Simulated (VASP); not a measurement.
# Li3V4CuO12 (C2) in VASP: electric field gradients with r2SCAN

Aim: the electric field gradients of Li3V4CuO12 with r2SCAN.

Program: VASP 6.6.1. These are calculated values, not measurements. Logs are shortened: lines on timing, memory, paths and dates and some standing lists are left out, and cuts for length are marked.

## (1) The cell of the first run

Symmetry: C2, No. 5, monoclinic system. The conventional cell has a = 10.261 Å, b = 9.123 Å, c = 5.866 Å, α = 90.00°, β = 111.52°, γ = 90.00°. Li (site symmetry 2) has 6 O at 2.08 to 2.33 Å within 2.7 Å. Li (site symmetry 2) has 4 O at 1.98 to 2.37 Å within 2.6 Å. Within 2.6 Å of Li (site symmetry 2) lie 4 O at 1.99 to 2.36 Å. V (site symmetry 1) has 4 O at 1.68 to 1.81 Å within 2.2 Å. V (site symmetry 1) has 4 O at 1.69 to 1.81 Å within 2.3 Å. Within 2.8 Å of Cu (site symmetry 2) lie 6 O at 2.08 to 2.27 Å. Within 2.4 Å of O (site symmetry 1) lie 1 V at 1.71 Å and 2 Li at 1.99 to 2.33 Å and 1 Cu at 2.21 Å. Within 2.2 Å of O (site symmetry 1) lie 1 V at 1.68 Å and 1 Li at 2.08 Å.

## (2) Electric field gradients, r2SCAN

Contents of POSCAR:

```
Li3V4CuO12
1.0
    5.1305410000     -4.5615730000      0.0000000000
    5.1305410000      4.5615730000      0.0000000000
   -2.1521970000      0.0000000000      5.4573560000
Li V Cu O
3 4 1 12
Direct
    0.0950680000      0.9049320000      0.0000000000
    0.2433160000      0.7566840000      0.5000000000
    0.7566650000      0.2433350000      0.0000000000
    0.2005180000      0.3896780000      0.0198150000
    0.3890740000      0.2006330000      0.5187900000
    0.6103220000      0.7994820000      0.9801850000
    0.7993670000      0.6109260000      0.4812100000
    0.9076670000      0.0923330000      0.5000000000
    0.0157880000      0.2163170000      0.9007290000
    0.0987720000      0.6264680000      0.0763540000
    0.2134780000      0.0184640000      0.4092770000
    0.3598720000      0.3578380000      0.8103590000
    0.3735320000      0.9012280000      0.9236460000
    0.3601430000      0.3608070000      0.3106880000
    0.6421620000      0.6401280000      0.1896410000
    0.6286020000      0.0987620000      0.5779150000
    0.6391930000      0.6398570000      0.6893120000
    0.7836830000      0.9842120000      0.0992710000
    0.9012380000      0.3713980000      0.4220850000
    0.9815360000      0.7865220000      0.5907230000
```

Contents of INCAR.step1:

```
SYSTEM = Li3V4CuO12
  PREC = Accurate
  ENCUT = 520
  ISMEAR = -1
  SIGMA = 0.02
  LREAL = Auto
  LASPH = .True.
  NELM = 100
  NBANDS = 88
  GGA = PE
  ALGO = Normal
  EDIFF = 1E-4
  LWAVE = .True.
  LCHARG = .False.
```

Contents of INCAR.step2:

```
SYSTEM = Li3V4CuO12
  PREC = Accurate
  ENCUT = 520
  EDIFF = 1E-8
  ISMEAR = -1
  SIGMA = 0.02
  LREAL = Auto
  LASPH = .True.
  NELM = 100
  ALGO = Normal
  ISIF = 2
  LWAVE = .False.
  LCHARG = .False.
  METAGGA = R2SCAN
  LMIXTAU = .True.
  LEFG = .True.
  NBANDS = 88
  ISTART = 1
```

Contents of KPOINTS:

```
regular mesh
0
Gamma
  4 4 5
  0 0 0
```

Potentials or basis: VASP PAW PBE potentials, release 64 (Li_sv, V_sv, Cu, O).

Started as:

```bash
> cat potpaw_PBE.64/Li_sv/POTCAR potpaw_PBE.64/V_sv/POTCAR potpaw_PBE.64/Cu/POTCAR potpaw_PBE.64/O/POTCAR > POTCAR
> cp INCAR.step1 INCAR
> mpirun -np 1 vasp_std > vasp.out
> cp INCAR.step2 INCAR
> mpirun -np 1 vasp_std > vasp.out
```

OUTCAR:

```text
SYSTEM = Li3V4CuO12
   PREC = Accurate
   ENCUT = 520
   EDIFF = 1E-8
   ISMEAR = -1
   LREAL = Auto
   LASPH = .True.
   NELM = 100
   ISIF = 2
   METAGGA = R2SCAN
   ISTART = 1

 ion  position               nearest neighbor table
   1  0.095  0.905  0.000-  10 2.08  13 2.08  11 2.25  20 2.25
   2  0.243  0.757  0.500-  11 1.98  20 1.98
   3  0.757  0.243  0.000-   9 1.99  18 1.99
   4  0.201  0.390  0.020-  10 1.68   9 1.71  14 1.81  12 1.81
   5  0.389  0.201  0.519-  16 1.69  11 1.71  12 1.80  14 1.81
   6  0.610  0.799  0.980-  13 1.68  18 1.71  17 1.81  15 1.81
   7  0.799  0.611  0.481-  19 1.69  20 1.71  15 1.80  17 1.81
   8  0.908  0.092  0.500-  16 2.08  19 2.08  18 2.21   9 2.21  11 2.27  20 2.27
   9  0.016  0.216  0.901-   4 1.71   3 1.99   8 2.21
  10  0.099  0.626  0.076-   4 1.68   1 2.08
  11  0.213  0.018  0.409-   5 1.71   2 1.98   1 2.25   8 2.27
  12  0.360  0.358  0.810-   5 1.80   4 1.81
  13  0.374  0.901  0.924-   6 1.68   1 2.08
  14  0.360  0.361  0.311-   4 1.81   5 1.81
  15  0.642  0.640  0.190-   7 1.80   6 1.81
  16  0.629  0.099  0.578-   5 1.69   8 2.08
  17  0.639  0.640  0.689-   6 1.81   7 1.81
  18  0.784  0.984  0.099-   6 1.71   3 1.99   8 2.21
  19  0.901  0.371  0.422-   7 1.69   8 2.08
  20  0.982  0.787  0.591-   7 1.71   2 1.98   1 2.25   8 2.27

  LATTYP: Found a base centered monoclinic cell.
 ALAT       =    10.2610820000
 B/A-ratio  =     0.8891017536
 C/A-ratio  =     0.5717138986
 COS(beta)  =    -0.3668682374

  Lattice vectors:

 A1 = (   5.1305410000,  -4.5615730000,   0.0000000000)
 A2 = (   5.1305410000,   4.5615730000,   0.0000000000)
 A3 = (  -2.1521970000,   0.0000000000,   5.4573560000)

Analysis of symmetry for initial positions (statically):
=====================================================================
 Subroutine PRICEL returns:
 Original cell was already a primitive cell.

 Routine SETGRP: Setting up the symmetry group for a
 base centered monoclinic supercell.

 Subroutine GETGRP returns: Found  2 space group operations
 (whereof  2 operations were pure point group operations)
 out of a pool of  4 trial point group operations.

The static configuration has the point symmetry C_2 .

Analysis of symmetry for dynamics (positions and initial velocities):
=====================================================================
 Subroutine PRICEL returns:
 Original cell was already a primitive cell.

 Routine SETGRP: Setting up the symmetry group for a
 base centered monoclinic supercell.

 Subroutine GETGRP returns: Found  2 space group operations
 (whereof  2 operations were pure point group operations)
 out of a pool of  4 trial point group operations.

The dynamic configuration has the point symmetry C_2 .

 Subroutine INISYM returns: Found  2 space group operations
 (whereof  2 operations are pure point group operations),
 and found     1 'primitive' translations

----------------------------------------------------------------------------------------

                                     Primitive cell

  volume of cell :     255.4407

  direct lattice vectors                    reciprocal lattice vectors
     5.130541000 -4.561573000  0.000000000     0.097455609 -0.109611312  0.038433203
     5.130541000  4.561573000  0.000000000     0.097455609  0.109611312  0.038433203
    -2.152197000  0.000000000  5.457356000     0.000000000  0.000000000  0.183238916

  length of vectors
     6.865158351  6.865158351  5.866403194     0.151622381  0.151622381  0.183238916

  position of ions in fractional coordinates (direct lattice)
     0.095068000  0.904932000  0.000000000
     0.243316000  0.756684000  0.500000000
     0.756665000  0.243335000  0.000000000
     0.200518000  0.389678000  0.019815000
     0.389074000  0.200633000  0.518790000
     0.610322000  0.799482000  0.980185000
[... 12 lines left out ...]
     0.901238000  0.371398000  0.422085000
     0.981536000  0.786522000  0.590723000

  ion indices of the primitive-cell ions
   primitive index   ion index
                 1           1
                 2           2
                 3           3
                 4           4
                 5           5
                 6           6
[... 95 lines left out ...]
   TEBEG  =    0.0;   TEEND  =   0.0 temperature during run
   PSTRESS=    0.0 pullay stress
   NELECT =     144.0000    total number of electrons
   NUPDOWN=      -1.0000    fix difference up-down
   EMIN   =  10.00;   EMAX   =-10.00  energy-range for DOS
   EFERMI =   0.00;   METHOD = LEGACY
   ISMEAR =    -1;   SIGMA  =   0.02  broadening in eV -4-tet -1-fermi 0-gaus
   EFERMI_NEDOS =   21; number of points for ismear=-14 and -15
   IALGO  =     38    algorithm
   IMIX   =      4    mixing-type and parameters
     AMIX     =   0.40;   BMIX     =  1.00
     AMIX_MAG =   1.60;   BMIX_MAG =  1.00
  volume/ion in A,a.u.               =      12.77        86.19
  Fermi-wavevector in a.u.,A,eV,Ry     =   1.352381  2.555629 24.884152  1.828934
  Thomas-Fermi vector in A             =   2.479724
   LORBIT       =      0    0 simple, 1 ext, 2 COOP (PROOUT), +10 PAW based schemes
   METAGGA = R2SCAN    functional components
   LHFCALC =     F    Hartree Fock is set to
   AEXX    =    0.0000 exact exchange contribution
   IVDW    =     0    specifies the selected vdW correction
   LEPSILON=     F    determine dielectric tensor
   LRPA    =     F    only Hartree local field effects (RPA)
 non-spin polarized calculation
  energy-cutoff  :      520.00
  volume of cell :      255.44
 maximum number of plane-waves:      6901
 NGX is ok and might be reduce to    54
   NGX = 25   NGY = 25   NGZ = 21

 number of electron     144.0000011 magnetization

 Free energy of the ion-electron system (eV)
  ---------------------------------------------------
  ext. energy  EPLUGINS =         0.00000000
  ---------------------------------------------------
  free energy    TOTEN  =      -193.38224332 eV

  energy without entropy =     -193.38224332  energy(sigma->0) =     -193.38224332

 E-fermi :   2.8933     XC(G=0): -10.1168

 val. band max:        2.3576920434   @ k =   0.5000  -0.0000   0.0000
 cond. band min:       3.4169509105   @ k =  -0.2500   0.5000   0.2000
 fundamental gap:      1.0592588671
 Fermi energy:         2.8932615752

 k-point     1 :       0.0000    0.0000    0.0000
  band No.  band energies     occupation
      1     -65.9344      2.00000
      2     -65.9343      2.00000
      3     -65.9140      2.00000
      4     -65.9139      2.00000
      5     -44.1865      2.00000
      6     -44.1577      2.00000
[... 2077 lines left out ...]
     83       5.0680      0.00000
     84       5.1405      0.00000

 [... further k-points ...]

 [bands above 84 left out]

------------------------ aborting loop because EDIFF is reached ----------------------------------------

  FORCE on cell =-STRESS in cart. coord.  units (eV):
  Direction    XX          YY          ZZ          XY          YZ          ZX
  --------------------------------------------------------------------------------------
  -------------------------------------------------------------------------------------
  Total      -12.5358474    -12.5667320    -11.1360971      0.0000000      0.0000000     -0.7259559
  in kB      -78.6274530    -78.8211673    -69.8479266      0.0000000      0.0000000     -4.5533468
  external PRESSURE =     -75.7655156 kB  Pullay stress =       0.0000000 kB

 VOLUME and BASIS-vectors are now :
 -----------------------------------------------------------------------------
  energy-cutoff  :      520.00
  volume of cell :      255.44
      direct lattice vectors                 reciprocal lattice vectors
     5.130541000 -4.561573000  0.000000000     0.097455609 -0.109611312  0.038433203
     5.130541000  4.561573000  0.000000000     0.097455609  0.109611312  0.038433203
    -2.152197000  0.000000000  5.457356000     0.000000000  0.000000000  0.183238916

 POSITION                                       TOTAL-FORCE (eV/Angst)
 -----------------------------------------------------------------------------------
      5.13054      3.69425      0.00000         0.000000     -0.013511      0.000000
      4.05444      2.34177      2.72868         0.000000      0.224359      0.000000
      5.13054     -2.34159      0.00000        -0.000000     -0.218953      0.000000
      2.98538      0.86287      0.10814        -0.132865      0.330750      0.019088
      1.90898     -0.85959      2.83122        -0.152216     -0.328787      0.069134
      5.12351      0.86287      5.34922         0.132865      0.330750     -0.019088
[... 12 lines left out ...]
      5.62090     -2.41690      2.30347         0.222100      0.876376      0.203338
      7.79974     -0.88957      3.22379        -0.864966      0.087301     -0.434432
 -----------------------------------------------------------------------------------
    total drift:                               -0.000000      0.021470      0.000000

  FREE ENERGIE OF THE ION-ELECTRON SYSTEM (eV)
  ---------------------------------------------------
  free  energy   TOTEN  =      -193.3822433220 eV

  energy  without entropy=     -193.3822433220  energy(sigma->0) =     -193.38224332

 Electric field gradients (V/A^2)
---------------------------------------------------------------------
 ion       V_xx      V_yy      V_zz      V_xy      V_xz      V_yz
---------------------------------------------------------------------
   1      -0.054     0.062    -0.008     0.000     0.409     0.000
   2       0.009     0.212    -0.220    -0.000     0.240     0.000
   3      -0.042     0.206    -0.164    -0.000     0.301     0.000
   4     -11.187    -1.800    12.987   -14.090   -19.114   -16.316
   5     -19.745    -2.304    22.049    17.132    -7.710    14.664
   6     -11.187    -1.800    12.987    14.090   -19.114    16.316
[... 12 lines left out ...]
  19      -0.376    -2.991     3.367    31.521    -8.900    -2.465
  20      12.110   -17.418     5.308    26.702    -3.472    -3.636
---------------------------------------------------------------------

 Electric field gradients after diagonalization (V/A^2)
 (convention: |V_zz| > |V_xx| > |V_yy|)
----------------------------------------------------------------------
 ion       V_xx      V_yy      V_zz     asymmetry (V_yy - V_xx)/ V_zz
----------------------------------------------------------------------
   1       0.379     0.062    -0.440       0.719
   2       0.212     0.160    -0.372       0.137
   3       0.206     0.204    -0.411       0.005
   4      26.369     8.195   -34.565       0.526
   5      28.935     5.044   -33.980       0.703
   6      26.369     8.195   -34.565       0.526
[... 12 lines left out ...]
  19      32.181     1.582   -33.763       0.906
  20      28.853     4.362   -33.215       0.737
----------------------------------------------------------------------

           NMR quadrupolar parameters

 Cq : quadrupolar parameter    Cq=e*Q*V_zz/h
 eta: asymmetry parameters     (V_yy - V_xx)/ V_zz
 Q  : nuclear electric quadrupole moment in mb (millibarn)
----------------------------------------------------------------------
 ion       Cq(MHz)       eta       Q (mb)
----------------------------------------------------------------------
   1      -0.001       0.719       1.000
   2      -0.001       0.137       1.000
   3      -0.001       0.005       1.000
   4      -0.084       0.526       1.000
   5      -0.082       0.703       1.000
   6      -0.084       0.526       1.000
[... 12 lines left out ...]
  19      -0.082       0.906       1.000
  20      -0.080       0.737       1.000
----------------------------------------------------------------------
```

Wall time 73 min (1 thread of AMD EPYC 9R45 (Zen 5), shared host); peak memory 0.6 GiB.

Results:

```
Free energy                             : -193.3822 eV
Largest force                           : 1.012 eV/Å
Band gap on the k mesh                  : 1.06 eV
Largest electric field gradient by atom : Li -0.4; V -34.6, -34.0 (each value once); Cu +10.6; O -42.4, -21.7, -33.2, +37.1, +34.9, -33.8 (each value once) V/Å²
```

Forces in eV/Å, atoms in the order of the input:
```
Li   0.000 -0.014  0.000
Li   0.000  0.224  0.000
Li   0.000 -0.219  0.000
V   -0.133  0.331  0.019
V   -0.152 -0.329  0.069
V    0.133  0.331 -0.019
V    0.152 -0.329 -0.069
Cu   0.000  0.007  0.000
O    0.902 -0.002  0.255
O   -0.298 -0.950 -0.180
O    0.865  0.087  0.434
O   -0.473 -0.018 -0.183
O    0.298 -0.950  0.180
O   -0.514  0.005 -0.195
O    0.473 -0.018  0.183
O   -0.222  0.876 -0.203
O    0.514  0.005  0.195
O   -0.902 -0.002 -0.255
O    0.222  0.876  0.203
O   -0.865  0.087 -0.434
```

Levels at points of the mesh, in eV from the valence-band top:
| k point | band 69 | band 70 | band 71 | band 72 | band 73 | band 74 | band 75 | band 76 |
| --- | --- | --- | --- | --- | --- | --- | --- | --- |
| (0.00, 0.00, 0.00) | -0.72 | -0.65 | -0.11 | -0.06 | 1.20 | 1.27 | 1.39 | 1.42 |
| (0.50, 0.00, 0.00) | -0.73 | -0.69 | -0.09 | 0.00 | 1.15 | 1.17 | 1.42 | 1.47 |
| (0.50, 0.50, 0.00) | -0.73 | -0.73 | -0.02 | -0.02 | 1.08 | 1.16 | 1.29 | 1.48 |

Electric field gradients, principal values (V/Å²):
```tsv
atom	least	middle	greatest (by size)
1 Li	0.062	0.379	-0.440
2 Li	0.160	0.212	-0.372
3 Li	0.204	0.206	-0.411
4 V	8.195	26.369	-34.565
5 V	5.044	28.935	-33.980
6 V	8.195	26.369	-34.565
7 V	5.044	28.935	-33.980
8 Cu	-2.990	-7.576	10.566
9 O	4.818	37.538	-42.356
10 O	7.103	14.562	-21.666
11 O	4.362	28.853	-33.215
12 O	-15.624	-21.505	37.129
13 O	7.103	14.562	-21.666
14 O	-15.674	-19.264	34.938
15 O	-15.624	-21.505	37.129
16 O	1.582	32.181	-33.763
17 O	-15.674	-19.264	34.938
18 O	4.818	37.538	-42.356
19 O	1.582	32.181	-33.763
20 O	4.362	28.853	-33.215
```

Caveat: the cutoff is under 1.25 times the usual one of these potentials, so pressure, stress and relaxed cells hold a basis-set (Pulay) error; without QUAD_EFG the Cq values of the log hold for a quadrupole moment of 1 mb, not for the nuclei; the PAW data sets were made with another functional, which shifts forces and pressure a little.
